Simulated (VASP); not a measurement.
# A VASP study of VO2 (PBEsol + U): structure first, properties next, part 12 of 14

What structure does VO2 take at this level, and what are its properties? The start is a cell from a database of measured crystal structures.

VASP 6.6.1, plane waves and PAW; the level of theory is named at each step.

Still holding for the runs below: The magnetic order is the lowest of the few collinear ones that converged above; longer or canted patterns were not tried.

So far, gap on the k-mesh (eV): step 2 (magnetic order: ferromagnetic) 1.48; step 9 (full relaxation (PBEsol + U)) 1.29; step 10 (second relaxation) 1.25; step 11 (single point with fields (PBEsol + U)) 1.25; step 13 (total and projected DOS (PBEsol + U)) 1.20.

The database entry behind the starting cell differs from later determinations by our own check (a about 0.6 % short), so it need not match the best structure at ambient conditions.

### Step 14. Independent-particle dielectric function (PBEsol + U)

Level of this step: PBEsol, DFT+U (V d 5 eV), spin-polarised from a ferromagnetic start; plane waves and PAW (V_sv, O) (VASP).

LOPTICS sums transitions from filled to empty bands. NBANDS is raised for it.

INCAR reads:

```
SYSTEM = VO2
PREC = Accurate
ENCUT = 520
EDIFF = 1E-06
NELM = 100
ISMEAR = 0
SIGMA = 0.05
LREAL = .FALSE.
ALGO = Normal
GGA = PS
NBANDS = 73
ISPIN = 2
MAGMOM = 1.089 1.089 -0.056 -0.056 -0.056 -0.056
LDAU = .TRUE.
LDAUTYPE = 2
LDAUL = 2 -1
LDAUU = 5 0
LDAUJ = 0 0
LDAUPRINT = 1
LASPH = .TRUE.
LMAXMIX = 4
LORBIT = 11
LWAVE = .FALSE.
LCHARG = .FALSE.
KPAR = 8
LOPTICS = .TRUE.
NEDOS = 1500
CSHIFT = 0.1
```

POSCAR reads:

```
VO2
1.0
    4.4775471538      0.0000000000      0.0000000000
    0.0000000000      4.4775471538      0.0000000000
    0.0000000000      0.0000000000      3.0190919080
V O
2 4
Direct
    0.0000000000      0.0000000000      0.0000000000
    0.5000000000      0.5000000000      0.5000000000
    0.3003669100      0.3003669100      0.0000000000
    0.1996330900      0.8003669100      0.5000000000
    0.6996330900      0.6996330900      0.0000000000
    0.8003669100      0.1996330900      0.5000000000
```

KPOINTS reads:

```
Automatic mesh
0
Gamma
8 8 11
0 0 0
```

Potentials, in the order of the species: V_sv and O (PBE family, release 64).

The run is started by

```bash
> mpirun -np 8 vasp_std
```

Output:

```text
[... set-up lines as in an earlier step ...]
 entering main loop
       N       E                     dE             d eps       ncg     rms          rms(c)
DAV:   1     0.582271282941E+03    0.58227E+03   -0.21179E+04 26320   0.741E+02
DAV:   2    -0.224640994187E+02   -0.60474E+03   -0.55862E+03 26770   0.282E+02
DAV:   3    -0.624223621094E+02   -0.39958E+02   -0.39013E+02 30135   0.785E+01
DAV:   4    -0.627847481861E+02   -0.36239E+00   -0.36206E+00 30157   0.753E+00
DAV:   5    -0.627863114939E+02   -0.15633E-02   -0.15633E-02 29750   0.493E-01    0.446E+01
DAV:   6    -0.482693043568E+02    0.14517E+02   -0.16446E+01 31756   0.383E+01    0.220E+01
DAV:   7    -0.471470462174E+02    0.11223E+01   -0.12105E+01 28880   0.250E+01    0.182E+01
DAV:   8    -0.462464788026E+02    0.90057E+00   -0.68455E-01 28612   0.819E+00    0.592E+00
DAV:   9    -0.463711625881E+02   -0.12468E+00   -0.21017E-01 29115   0.312E+00    0.262E+00
DAV:  10    -0.464709073358E+02   -0.99745E-01   -0.49143E-02 29005   0.114E+00    0.120E+00
DAV:  11    -0.464933866784E+02   -0.22479E-01   -0.13948E-02 29841   0.574E-01    0.441E-01
DAV:  12    -0.464961553442E+02   -0.27687E-02   -0.34489E-03 29756   0.351E-01    0.175E-01
DAV:  13    -0.464967204712E+02   -0.56513E-03   -0.34545E-04 29338   0.886E-02    0.765E-02
DAV:  14    -0.464967811711E+02   -0.60700E-04   -0.67632E-05 30175   0.369E-02    0.450E-02
DAV:  15    -0.464967931687E+02   -0.11998E-04   -0.14703E-05 30022   0.180E-02    0.212E-02
DAV:  16    -0.464967999013E+02   -0.67326E-05   -0.34062E-06 29083   0.149E-02    0.725E-03
DAV:  17    -0.464968000352E+02   -0.13392E-06   -0.63890E-07 23945   0.668E-03
   1 F= -.46496800E+02 E0= -.46496800E+02  d E =-.179808E-11  mag=     2.0000
 optical routines
 imaginary and real dielectric function
 recalculating local potential from charge density
 direction            1
 direction            2
 direction            3
```

Elapsed: 2.2 min, on 8 MPI ranks of AMD EPYC 7R43, shared host; peak memory 8.7 GiB; 17 min of CPU time.

From OUTCAR (step 14):

```text
   k-points           NKPTS =     90   k-points in BZ     NKDIM =     90   number of bands    NBANDS=     73

   NELECT =      50.0000    total number of electrons

atom =   1  type =  1  l = 2

 onsite density matrix

spin component  1

  0.5455  0.0000  0.2543  0.0000 -0.0000
  0.0000  0.2127  0.0000 -0.0798  0.0000
  0.2543  0.0000  0.7726  0.0000 -0.0000
  0.0000 -0.0798  0.0000  0.2127  0.0000
 -0.0000  0.0000 -0.0000  0.0000  0.1570

spin component  2

  0.2272  0.0000 -0.1168  0.0000 -0.0000
  0.0000  0.1825  0.0000 -0.0805  0.0000
 -0.1168  0.0000  0.1298  0.0000 -0.0000
  0.0000 -0.0805  0.0000  0.1825  0.0000
 -0.0000  0.0000 -0.0000  0.0000  0.1144

 occupancies and eigenvectors

  o =  0.0519  v =  0.0000  0.0000  0.0000  0.0000  0.0000 -0.5547 -0.0000 -0.8320  0.0000 -0.0000      0.0000  0.0000  0.0000  0.0000  0.0000  0.0000  0.0000  0.0000  0.0000  0.0000
  o =  0.1020  v =  0.0000  0.0000  0.0000  0.0000  0.0000  0.0000 -0.7071  0.0000 -0.7071  0.0000      0.0000  0.0000  0.0000  0.0000  0.0000  0.0000  0.0000  0.0000  0.0000  0.0000
  o =  0.1144  v =  0.0000  0.0000  0.0000  0.0000  0.0000 -0.0000  0.0000 -0.0000  0.0000  1.0000      0.0000  0.0000  0.0000  0.0000  0.0000  0.0000  0.0000  0.0000  0.0000  0.0000
  o =  0.1330  v =  0.0000 -0.7071  0.0000 -0.7071  0.0000  0.0000  0.0000  0.0000  0.0000  0.0000      0.0000  0.0000  0.0000  0.0000  0.0000  0.0000  0.0000  0.0000  0.0000  0.0000
  o =  0.1570  v =  0.0000 -0.0000 -0.0000  0.0000 -1.0000  0.0000  0.0000  0.0000  0.0000  0.0000      0.0000  0.0000  0.0000  0.0000  0.0000  0.0000  0.0000  0.0000  0.0000  0.0000
  o =  0.2631  v =  0.0000  0.0000  0.0000  0.0000  0.0000  0.0000  0.7071  0.0000 -0.7071 -0.0000      0.0000  0.0000  0.0000  0.0000  0.0000  0.0000  0.0000  0.0000  0.0000  0.0000
  o =  0.2925  v =  0.0000  0.7071  0.0000 -0.7071 -0.0000  0.0000  0.0000  0.0000  0.0000  0.0000      0.0000  0.0000  0.0000  0.0000  0.0000  0.0000  0.0000  0.0000  0.0000  0.0000
  o =  0.3051  v =  0.0000  0.0000  0.0000  0.0000  0.0000 -0.8320 -0.0000  0.5547  0.0000 -0.0000      0.0000  0.0000  0.0000  0.0000  0.0000  0.0000  0.0000  0.0000  0.0000  0.0000
  o =  0.3805  v = -0.8390 -0.0000  0.5442  0.0000 -0.0000  0.0000  0.0000  0.0000  0.0000  0.0000      0.0000  0.0000  0.0000  0.0000  0.0000  0.0000  0.0000  0.0000  0.0000  0.0000
  o =  0.9376  v = -0.5442  0.0000 -0.8390  0.0000  0.0000  0.0000  0.0000  0.0000  0.0000  0.0000      0.0000  0.0000  0.0000  0.0000  0.0000  0.0000  0.0000  0.0000  0.0000  0.0000

atom =   2  type =  1  l = 2

 onsite density matrix

spin component  1

spin component  2

  0.2272  0.0000  0.1168  0.0000 -0.0000
  0.0000  0.1825  0.0000  0.0805  0.0000
  0.1168  0.0000  0.1298  0.0000  0.0000
  0.0000  0.0805  0.0000  0.1825  0.0000
 -0.0000  0.0000  0.0000  0.0000  0.1144

 occupancies and eigenvectors

  o =  0.0519  v =  0.0000  0.0000  0.0000  0.0000  0.0000 -0.5547 -0.0000  0.8320  0.0000 -0.0000      0.0000  0.0000  0.0000  0.0000  0.0000  0.0000  0.0000  0.0000  0.0000  0.0000
  o =  0.1020  v =  0.0000  0.0000  0.0000  0.0000  0.0000  0.0000  0.7071  0.0000 -0.7071 -0.0000      0.0000  0.0000  0.0000  0.0000  0.0000  0.0000  0.0000  0.0000  0.0000  0.0000
  o =  0.1144  v =  0.0000  0.0000  0.0000  0.0000  0.0000 -0.0000  0.0000  0.0000  0.0000  1.0000      0.0000  0.0000  0.0000  0.0000  0.0000  0.0000  0.0000  0.0000  0.0000  0.0000
  o =  0.1330  v =  0.0000  0.7071  0.0000 -0.7071  0.0000  0.0000  0.0000  0.0000  0.0000  0.0000      0.0000  0.0000  0.0000  0.0000  0.0000  0.0000  0.0000  0.0000  0.0000  0.0000
  o =  0.1570  v =  0.0000  0.0000 -0.0000  0.0000 -1.0000  0.0000  0.0000  0.0000  0.0000  0.0000      0.0000  0.0000  0.0000  0.0000  0.0000  0.0000  0.0000  0.0000  0.0000  0.0000
  o =  0.2631  v =  0.0000  0.0000  0.0000  0.0000  0.0000  0.0000 -0.7071  0.0000 -0.7071  0.0000      0.0000  0.0000  0.0000  0.0000  0.0000  0.0000  0.0000  0.0000  0.0000  0.0000
  o =  0.2925  v =  0.0000 -0.7071  0.0000 -0.7071 -0.0000  0.0000  0.0000  0.0000  0.0000  0.0000      0.0000  0.0000  0.0000  0.0000  0.0000  0.0000  0.0000  0.0000  0.0000  0.0000
  o =  0.3051  v =  0.0000  0.0000  0.0000  0.0000  0.0000 -0.8320 -0.0000 -0.5547  0.0000 -0.0000      0.0000  0.0000  0.0000  0.0000  0.0000  0.0000  0.0000  0.0000  0.0000  0.0000
  o =  0.3805  v = -0.8390  0.0000 -0.5442  0.0000  0.0000  0.0000  0.0000  0.0000  0.0000  0.0000      0.0000  0.0000  0.0000  0.0000  0.0000  0.0000  0.0000  0.0000  0.0000  0.0000
  o =  0.9376  v = -0.5442  0.0000  0.8390  0.0000 -0.0000  0.0000  0.0000  0.0000  0.0000  0.0000      0.0000  0.0000  0.0000  0.0000  0.0000  0.0000  0.0000  0.0000  0.0000  0.0000

 E-fermi :   5.2552

 spin component 1
 k-point     1 :       0.0000    0.0000    0.0000
  band No.  band energies     occupation
    ...
     22       3.3858      1.00000
     23       4.0629      1.00000
     24       4.4894      1.00000
     25       4.4894      1.00000
     26       5.0538      1.00000
     27       6.5128      0.00000
     28       6.6276      0.00000
     29       6.6276      0.00000
     30       7.3931      0.00000
     31       8.6905      0.00000
    ...

 k-point     2 :       0.1250    0.0000    0.0000
  band No.  band energies     occupation
    ...
     22       3.4404      1.00000
     23       3.9180      1.00000
     24       4.2355      1.00000
     25       4.4026      1.00000
     26       4.9831      1.00000
     27       6.6422      0.00000
     28       6.7011      0.00000
     29       6.7558      0.00000
     30       7.6067      0.00000
     31       8.6107      0.00000
    ...

  Total       -0.0175186     -0.0175186      0.0133842      0.0000000      0.0000000      0.0000000
  in kB       -0.4637180     -0.4637180      0.3542796      0.0000000      0.0000000      0.0000000
  external PRESSURE =      -0.1910521 kB  Pullay stress =       0.0000000 kB

 POSITION                                       TOTAL-FORCE (eV/Angst)
 -----------------------------------------------------------------------------------
      0.00000      0.00000      0.00000        -0.000000      0.000000      0.000000
      2.23877      2.23877      1.50955        -0.000000      0.000000      0.000000
      1.34491      1.34491      0.00000         0.003350      0.003350      0.000000
      0.89387      3.58368      1.50955        -0.003350      0.003350      0.000000
      3.13264      3.13264      0.00000        -0.003350     -0.003350     -0.000000
      3.58368      0.89387      1.50955         0.003350     -0.003350     -0.000000
 -----------------------------------------------------------------------------------
    total drift:                                0.000000      0.000000      0.000000

  FREE ENERGIE OF THE ION-ELECTRON SYSTEM (eV)
  ---------------------------------------------------
  free  energy   TOTEN  =       -46.4968000352 eV

  energy  without entropy=      -46.4968000352  energy(sigma->0) =      -46.49680004

 plasma frequency squared (from intraband transitions) (eV^2)
  --------------------------------------------------------------------------------------
       0.000      -0.000       0.000
       0.000       0.000       0.000
       0.000       0.000       0.000

[... 11 parts as in an earlier step ...]

[... 12 further parts left out ...]
```

These are independent-particle spectra without excitons or local fields, and fine structure depends on the mesh and on CSHIFT.

This step gave:

- bands: 73
- Fermi energy: 5.255 eV
- pressure: -0.01911 GPa
- moment of the cell, from the last line of the log: 2 μB

The imaginary dielectric function has structure finer than the step of the table below, so its rows give means over 1 eV, whole bins alone (the curve runs from 0 to 24.9 eV). Peaks (eV: height): xx 2.4: 8.75, 3.4: 9.32, 18.8: 2.06; zz 2.5: 7.30, 3.5: 7.73, 7.4: 8.41, 17.4: 2.36.

Imaginary dielectric function against photon energy; means over each step:

| photon energy (eV) | xx | zz |
| --- | --- | --- |
| 1 | 0.181 | 0.162 |
| 2 | 3.66 | 3.00 |
| 3 | 7.37 | 6.43 |
| 4 | 8.74 | 7.00 |
| 5 | 7.61 | 5.99 |
| 6 | 6.18 | 7.04 |
| 7 | 5.50 | 7.81 |
| 8 | 3.12 | 6.24 |
| 9 | 1.85 | 3.56 |
| 10 | 1.17 | 1.23 |
| 11 | 1.08 | 0.658 |
| 12 | 1.24 | 0.638 |
| 13 | 1.75 | 0.967 |
| 14 | 1.41 | 1.22 |
| 15 | 1.22 | 1.83 |
| 16 | 1.40 | 1.56 |
| 17 | 1.37 | 1.90 |
| 18 | 1.71 | 2.02 |
| 19 | 1.90 | 2.01 |
| 20 | 1.89 | 1.57 |
| 21 | 1.79 | 1.31 |
| 22 | 1.23 | 1.34 |
| 23 | 1.29 | 0.969 |
| 24 | 1.03 | 0.821 |

The real dielectric function by photon energy:

| photon energy (eV) | xx | zz |
| --- | --- | --- |
| 0 | 8.78 | 8.49 |
| 1 | 9.44 | 9.07 |
| 2 | 13.1 | 12.2 |
| 3 | 9.06 | 7.95 |
| 4 | 5.36 | 5.89 |
| 5 | 2.29 | 3.97 |
| 6 | 0.765 | 4.14 |
| 7 | -0.687 | 1.61 |
| 8 | -1.34 | -1.87 |
| 9 | -0.613 | -2.51 |
| 10 | 0.212 | -1.38 |
| 11 | 0.966 | -0.175 |
| 12 | 1.27 | 0.867 |
| 13 | 1.25 | 1.06 |
| 14 | 1.07 | 1.66 |
| 15 | 1.06 | 1.28 |
| 16 | 1.33 | 1.23 |
| 17 | 1.25 | 1.49 |
| 18 | 1.35 | 0.773 |
| 19 | 0.868 | 0.483 |
| 20 | 0.835 | 0.00279 |
| 21 | 0.0975 | 0.493 |
| 22 | 0.277 | 0.247 |
| 23 | 0.396 | 0.105 |
| 24 | 0.0738 | 0.264 |

(Continued in part 13 of 14.)

[Lines on the potential files, build, host, timing and source positions are cut from VASP's logs without a mark.]

[Logs are printed without paths, hosts, clocks, repeated set-up lines and the standing remarks that a program may print on its own settings, such as how far it seeks lower states.]

[Hosts, paths, dates, database ids (printed as entryN), source tags and the programs' standing remarks are cut or masked in the printed files.]

[A measured line is paired with the nearest computed mode of its activity, which favours agreement.]

[In band tables of VASP the shares of atoms and orbitals are scaled to a sum of 1 inside the atoms' spheres.]
